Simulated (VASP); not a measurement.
# YTe (P-6m2) in VASP: a series of runs

Runs on YTe. Level: PBEsol. Tasks: single point.

All numbers are computed with VASP 6.6.1; they aren't measurements. Logs are shortened: lines on timing, memory, paths and dates and some standing lists are left out, and cuts for length are marked.

## (1) The cell of the first run

The structure is hexagonal, space group P-6m2 (No. 187). Conventional cell: a = 3.815 Å, b = 3.815 Å, c = 3.771 Å, α = 90.00°, β = 90.00°, γ = 120.00°. Y (site symmetry -6m2) has 6 Te at 2.90 Å and 8 Y at 3.77 to 3.81 Å within 3.9 Å. Te (site symmetry -6m2) has 6 Y at 2.90 Å and 8 Te at 3.77 to 3.81 Å within 3.9 Å.

## (2) Single point, PBEsol

Contents of INCAR:

```
SYSTEM = YTe
  PREC = Accurate
  ENCUT = 520
  EDIFF = 1E-6
  ISMEAR = 0
  SIGMA = 0.1
  LREAL = .FALSE.
  LASPH = .TRUE.
  NELM = 100
  ALGO = Normal
  ISIF = 2
  LWAVE = .FALSE.
  LCHARG = .FALSE.
  GGA = PS
  NBANDS = 16
```

Contents of KPOINTS:

```
Automatic mesh
0
G
  12 12 10
  0 0 0
```

Contents of POSCAR:

```
YTe
1.0
    3.8145448282      0.0000000000      0.0000000000
   -1.9072724141      3.3034927251      0.0000000000
    0.0000000000      0.0000000000      3.7705167196
Y Te
1 1
Direct
    0.3333333333      0.6666666667      0.0000000000
    0.6666666667      0.3333333333      0.5000000000
```

Potentials or basis: VASP PAW PBE potentials, release 64 (Y_sv, Te).

Launch:

```bash
$ cat potpaw_PBE.64/Y_sv/POTCAR potpaw_PBE.64/Te/POTCAR > POTCAR
$ mpirun -np 1 vasp_std > vasp.out
```

OUTCAR:

```text
SYSTEM = YTe
   PREC = Accurate
   ENCUT = 520
   EDIFF = 1E-6
   ISMEAR = 0
   LREAL = .FALSE.
   LASPH = .TRUE.
   NELM = 100
   ISIF = 2
   GGA = PS

 ion  position               nearest neighbor table
   1  0.333  0.667  0.000-   2 2.90   2 2.90   2 2.90   2 2.90   2 2.90   2 2.90
   2  0.667  0.333  0.500-   1 2.90   1 2.90   1 2.90   1 2.90   1 2.90   1 2.90

  LATTYP: Found a hexagonal cell.
 ALAT       =     3.8145448282
 C/A-ratio  =     0.9884578343

  Lattice vectors:

 A1 = (   3.8145448282,   0.0000000000,   0.0000000000)
 A2 = (  -1.9072724141,   3.3034927251,   0.0000000000)
 A3 = (   0.0000000000,   0.0000000000,   3.7705167196)

Analysis of symmetry for initial positions (statically):
=====================================================================
 Subroutine PRICEL returns:
 Original cell was already a primitive cell.

 Routine SETGRP: Setting up the symmetry group for a
 hexagonal supercell.

 Subroutine GETGRP returns: Found 12 space group operations
 (whereof 12 operations were pure point group operations)
 out of a pool of 24 trial point group operations.

The static configuration has the point symmetry D_3h.

Analysis of symmetry for dynamics (positions and initial velocities):
=====================================================================
 Subroutine PRICEL returns:
 Original cell was already a primitive cell.

 Routine SETGRP: Setting up the symmetry group for a
 hexagonal supercell.

 Subroutine GETGRP returns: Found 12 space group operations
 (whereof 12 operations were pure point group operations)
 out of a pool of 24 trial point group operations.

The dynamic configuration has the point symmetry D_3h.

 Subroutine INISYM returns: Found 12 space group operations
 (whereof 12 operations are pure point group operations),
 and found     1 'primitive' translations

----------------------------------------------------------------------------------------

                                     Primitive cell

  volume of cell :      47.5135

  direct lattice vectors                    reciprocal lattice vectors
     3.814544828  0.000000000  0.000000000     0.262154476  0.151354957  0.000000000
    -1.907272414  3.303492725  0.000000000     0.000000000  0.302709914  0.000000000
     0.000000000  0.000000000  3.770516720     0.000000000  0.000000000  0.265215639

  length of vectors
     3.814544828  3.814544828  3.770516720     0.302709914  0.302709914  0.265215639

  position of ions in fractional coordinates (direct lattice)
     0.333333333  0.666666667  0.000000000
     0.666666667  0.333333333  0.500000000

  ion indices of the primitive-cell ions
   primitive index   ion index
                 1           1
                 2           2

----------------------------------------------------------------------------------------

 KPOINTS: Automatic mesh

Automatic generation of k-mesh.
 Grid dimensions read from file:
 generate k-points for:   12   12   10

 Generating k-lattice:

  Cartesian coordinates                     Fractional coordinates (reciprocal lattice)
     0.021846206  0.012612913  0.000000000     0.083333333  0.000000000  0.000000000
     0.000000000  0.025225826  0.000000000     0.000000000  0.083333333  0.000000000
     0.000000000  0.000000000  0.026521564     0.000000000  0.000000000  0.100000000

  Length of vectors
     0.025225826  0.025225826  0.026521564

  Shift w.r.t. Gamma in fractional coordinates (k-lattice)
     0.000000000  0.000000000  0.000000000

 Subroutine IBZKPT returns following result:
 ===========================================

 Found    114 irreducible k-points:

 Following reciprocal coordinates:
            Coordinates               Weight
  0.000000  0.000000  0.000000      1.000000
  0.083333  0.000000  0.000000      6.000000
  0.166667 -0.000000  0.000000      6.000000
  0.250000 -0.000000  0.000000      6.000000
  0.333333  0.000000  0.000000      6.000000
  0.416667 -0.000000  0.000000      6.000000
[... 16 lines left out ...]
  0.250000 -0.000000  0.100000     12.000000
  0.333333  0.000000  0.100000     12.000000
 [... further k-points ...]
   k-points           NKPTS =    114   k-points in BZ     NKDIM =    114   number of bands    NBANDS=     16
   number of dos      NEDOS =    301   number of ions     NIONS =      2
   total plane-waves  NPLWV =  21952
   dimension x,y,z NGX =    28 NGY =   28 NGZ =   28
   dimension x,y,z NGXF=    56 NGYF=   56 NGZF=   56
   ions per type =               1   1
   NGX,Y,Z   is equivalent  to a cutoff of  12.20, 12.20, 12.35 a.u.
   NGXF,Y,Z  is equivalent  to a cutoff of  24.41, 24.41, 24.69 a.u.
 SYSTEM =  YTe
   PREC   = accura    normal or accurate (medium, high low for compatibility)
   ISTART =      0    job   : 0-new  1-cont  2-samecut
   ICHARG =      2    charge: 1-file 2-atom 10-const
   ISPIN  =      1    spin polarized calculation?
   LNONCOLLINEAR =      F non collinear calculations
   LSORBIT =      F    spin-orbit coupling
   LASPH  =      T    aspherical Exc in radial PAW
   ENCUT  =  520.0 eV  38.22 Ry    6.18 a.u.   7.09  7.09  7.01*2*pi/ulx,y,z
   NELM   =    100;   NELMIN=  2; NELMDL= -5     # of ELM steps
   EDIFF  = 0.1E-05   stopping-criterion for ELM
   LREAL  =      F    real-space projection
   EDIFFG = 0.1E-04   stopping-criterion for IOM
   NSW    =      0    number of steps for IOM
   IBRION =     -1    ionic relax: 0-MD 1-quasi-New 2-CG
   NFREE  =      0    steps in history (QN), initial steepest desc. (CG)
   ISIF   =      2    stress and relaxation
   ISYM   =      2    0-nonsym 1-usesym 2-fastsym
   POTIM  = 0.5000    time-step for ionic-motion
   TEBEG  =    0.0;   TEEND  =   0.0 temperature during run
   PSTRESS=    0.0 pullay stress
   NELECT =      17.0000    total number of electrons
   NUPDOWN=      -1.0000    fix difference up-down
   EMIN   =  10.00;   EMAX   =-10.00  energy-range for DOS
   EFERMI =   0.00;   METHOD = LEGACY
   ISMEAR =     0;   SIGMA  =   0.10  broadening in eV -4-tet -1-fermi 0-gaus
   EFERMI_NEDOS =   21; number of points for ismear=-14 and -15
   IALGO  =     38    algorithm
   IMIX   =      4    mixing-type and parameters
     AMIX     =   0.40;   BMIX     =  1.00
     AMIX_MAG =   1.60;   BMIX_MAG =  1.00
  volume/ion in A,a.u.               =      23.76       160.32
  Fermi-wavevector in a.u.,A,eV,Ry     =   1.162212  2.196263 18.377900  1.350738
  Thomas-Fermi vector in A             =   2.298776
   LORBIT       =      0    0 simple, 1 ext, 2 COOP (PROOUT), +10 PAW based schemes
   GGA     = PS    functional components
   LHFCALC =     F    Hartree Fock is set to
   AEXX    =    0.0000 exact exchange contribution
   IVDW    =     0    specifies the selected vdW correction
   LEPSILON=     F    determine dielectric tensor
   LRPA    =     F    only Hartree local field effects (RPA)
 non-spin polarized calculation
 Gauss-broadening in eV      SIGMA  =   0.10
  energy-cutoff  :      520.00
  volume of cell :       47.51
 maximum number of plane-waves:      1310
   NGX = 15   NGY = 15   NGZ = 15

 number of electron      17.0000001 magnetization

 Free energy of the ion-electron system (eV)
  ---------------------------------------------------
  ext. energy  EPLUGINS =         0.00000000
  ---------------------------------------------------
  free energy    TOTEN  =       -12.63727409 eV

  energy without entropy =      -12.62390893  energy(sigma->0) =      -12.63059151

 E-fermi :   7.6739     XC(G=0): -10.8206

 val. band max:        7.6721890236   @ k =   0.4167   0.0833   0.4000
 cond. band min:       7.6794013875   @ k =   0.4167   0.0833   0.3000
 fundamental gap:      0.0072123639
 Fermi energy:         7.6739055894

 k-point     1 :       0.0000    0.0000    0.0000
  band No.  band energies     occupation
      1     -34.5922      2.00000
      2     -14.6876      2.00000
      3     -14.6311      2.00000
      4     -14.6311      2.00000
      5      -5.5382      2.00000
      6       5.5089      2.00000
[... 8 lines left out ...]
     15      14.5431      0.00000
     16      15.7202      0.00000

 k-point     2 :       0.0833    0.0000    0.0000
  band No.  band energies     occupation
      1     -34.5905      2.00000
      2     -14.6832      2.00000
      3     -14.6586      2.00000
      4     -14.6366      2.00000
      5      -5.4503      2.00000
      6       5.1007      2.00000
[... 8 lines left out ...]
     15      14.6173      0.00000
     16      16.0340      0.00000

 k-point     3 :       0.1667   -0.0000    0.0000
  band No.  band energies     occupation
      1     -34.5857      2.00000
      2     -14.7323      2.00000
      3     -14.6714      2.00000
      4     -14.6516      2.00000
      5      -5.2016      2.00000
      6       4.2511      2.00000
[... 8 lines left out ...]
     15      14.7033      0.00000
     16      16.8543      0.00000

 k-point     4 :       0.2500   -0.0000    0.0000
  band No.  band energies     occupation
      1     -34.5791      2.00000
      2     -14.8300      2.00000
      3     -14.6720      2.00000
      4     -14.6551      2.00000
      5      -4.8364      2.00000
      6       3.3242      2.00000
[... 8 lines left out ...]
     15      15.2879      0.00000
     16      17.1542      0.00000
[... 324 lines left out ...]
 k-point    22 :       0.1667   -0.0000    0.1000
  band No.  band energies     occupation
      1     -34.5841      2.00000
      2     -14.7337      2.00000
      3     -14.7003      2.00000
      4     -14.6485      2.00000
      5      -5.1019      2.00000
      6       4.3068      2.00000
[... 8 lines left out ...]
     15      14.4706      0.00000
     16      16.4972      0.00000

 k-point    23 :       0.2500   -0.0000    0.1000
  band No.  band energies     occupation
      1     -34.5776      2.00000
      2     -14.8253      2.00000
      3     -14.6860      2.00000
      4     -14.6685      2.00000
      5      -4.7593      2.00000
      6       3.3757      2.00000
[... 8 lines left out ...]
     15      14.9016      0.00000
     16      16.6849      0.00000

 k-point    24 :       0.3333    0.0000    0.1000
  band No.  band energies     occupation
      1     -34.5710      2.00000
      2     -14.9176      2.00000
      3     -14.6883      2.00000
      4     -14.6682      2.00000
      5      -4.3797      2.00000
      6       2.5527      2.00000
[... 8 lines left out ...]
     15      15.2309      0.00000
     16      17.0603      0.00000

 [... further k-points ...]

------------------------ aborting loop because EDIFF is reached ----------------------------------------

  FORCE on cell =-STRESS in cart. coord.  units (eV):
  Direction    XX          YY          ZZ          XY          YZ          ZX
  --------------------------------------------------------------------------------------
  -------------------------------------------------------------------------------------
  Total        4.6429602      4.6429602      6.1118435      0.0000000      0.0000000      0.0000000
  in kB      156.5628064    156.5628064    206.0942406      0.0000000      0.0000000      0.0000000
  external PRESSURE =     173.0732845 kB  Pullay stress =       0.0000000 kB

 VOLUME and BASIS-vectors are now :
 -----------------------------------------------------------------------------
  energy-cutoff  :      520.00
  volume of cell :       47.51
      direct lattice vectors                 reciprocal lattice vectors
     3.814544828  0.000000000  0.000000000     0.262154476  0.151354957  0.000000000
    -1.907272414  3.303492725  0.000000000     0.000000000  0.302709914  0.000000000
     0.000000000  0.000000000  3.770516720     0.000000000  0.000000000  0.265215639

 POSITION                                       TOTAL-FORCE (eV/Angst)
 -----------------------------------------------------------------------------------
     -0.00000      2.20233      0.00000        -0.000000      0.000000      0.000000
      1.90727      1.10116      1.88526         0.000000     -0.000000      0.000000
 -----------------------------------------------------------------------------------
    total drift:                                0.000000     -0.000000     -0.000000

  FREE ENERGIE OF THE ION-ELECTRON SYSTEM (eV)
  ---------------------------------------------------
  free  energy   TOTEN  =       -12.6372740883 eV

  energy  without entropy=      -12.6239089277  energy(sigma->0) =      -12.63059151
```

Wall time 97 s (1 thread of Oxide Virtual Turin-like, shared host); peak memory 0.21 GiB.

Results:

```yaml
Free_energy: -12.6373 eV
Pressure: 17.3 GPa
Band_gap_on_the_k_mesh: zero (an odd number of electrons rules out a gap without spin polarisation)
```

Levels at points of the mesh, in eV from the Fermi level:
| k point | band 6 | band 7 | band 8 | band 9 | band 10 | band 11 | band 12 | band 13 |
| --- | --- | --- | --- | --- | --- | --- | --- | --- |
| (0.00, 0.00, 0.00) | -2.17 | -2.17 | -1.55 | -1.43 | 2.98 | 3.06 | 3.06 | 4.00 |
| (0.50, 0.00, 0.00) | -5.98 | -2.73 | -1.85 | -1.11 | 2.51 | 4.13 | 4.24 | 4.46 |
| (0.00, 0.00, 0.50) | -6.47 | -1.54 | -1.54 | 1.06 | 1.06 | 2.93 | 2.93 | 3.52 |
| (0.50, 0.00, 0.50) | -4.88 | -4.67 | -3.19 | -0.06 | 3.42 | 4.18 | 4.64 | 5.23 |

Caveat: the cell stands under pressure; the PAW data sets were made with another functional, which shifts forces and pressure a little; spin-orbit coupling is left out, which moves the levels of the heavy elements.

## (3) Single point, PBEsol

This run uses another cell than the first one, of 25.54 Å³/atom.

Contents of INCAR:

```
SYSTEM = YTe
ALGO     = Normal         ! electronic algorithm
EDIFF    = 1E-6           ! SCF threshold, eV
ENCUT    = 520            ! plane-wave cutoff, eV
GGA      = PS             ! functional
ISIF     = 2              ! what is computed and relaxed
ISMEAR   = 0              ! smearing method
LASPH    = .True.         ! aspherical terms in the spheres
LCHARG   = .False.        ! write CHGCAR
LREAL    = .False.        ! projectors in reciprocal space
LWAVE    = .False.        ! write WAVECAR
NBANDS   = 16             ! bands
NELM     = 80             ! most SCF steps
PREC     = Accurate       ! precision mode
SIGMA    = 0.1            ! smearing width, eV
```

Contents of KPOINTS:

```
k-points
0
Gamma
  12 12 10
  0 0 0
```

Contents of POSCAR:

```
YTe
1.0
    3.9076189867      0.0000000000      0.0000000000
   -1.9538094934      3.3840973108      0.0000000000
    0.0000000000      0.0000000000      3.8625166008
Y Te
1 1
Direct
    0.3333333333      0.6666666667      0.0000000000
    0.6666666667      0.3333333333      0.5000000000
```

Potentials or basis: VASP PAW PBE potentials, release 64 (Y_sv, Te).

Launch:

```bash
$ cat potpaw_PBE.64/Y_sv/POTCAR potpaw_PBE.64/Te/POTCAR > POTCAR
$ mpirun -np 1 vasp_std > vasp.out
```

It took 1.9 min on 1 thread of Oxide Virtual Turin-like, shared host; peak memory 0.23 GiB.

Results (log left out):

- Free energy: -12.9223 eV
- Pressure: 8.8 GPa
- Band gap on the k mesh: zero (an odd number of electrons rules out a gap without spin polarisation)

Stress tensor (GPa, compression positive):
```
 7.96  0.00  0.00
 0.00  7.96  0.00
 0.00  0.00 10.51
```

Levels at points of the mesh, in eV from the Fermi level:
```csv
k point,band 7,band 8,band 9,band 10,band 11,band 12
"(0.00, 0.00, 0.00)",-2.16,-1.72,-1.29,2.52,2.85,2.85
"(0.50, 0.00, 0.00)",-2.70,-1.96,-0.97,2.33,3.83,3.84
"(0.00, 0.00, 0.50)",-1.60,-1.60,1.01,1.01,2.75,2.75
"(0.50, 0.00, 0.50)",-4.56,-3.10,-0.12,3.13,3.84,4.24
```

Caveat: the cell stands under pressure; the PAW data sets were made with another functional, which shifts forces and pressure a little; spin-orbit coupling is left out, which moves the levels of the heavy elements.
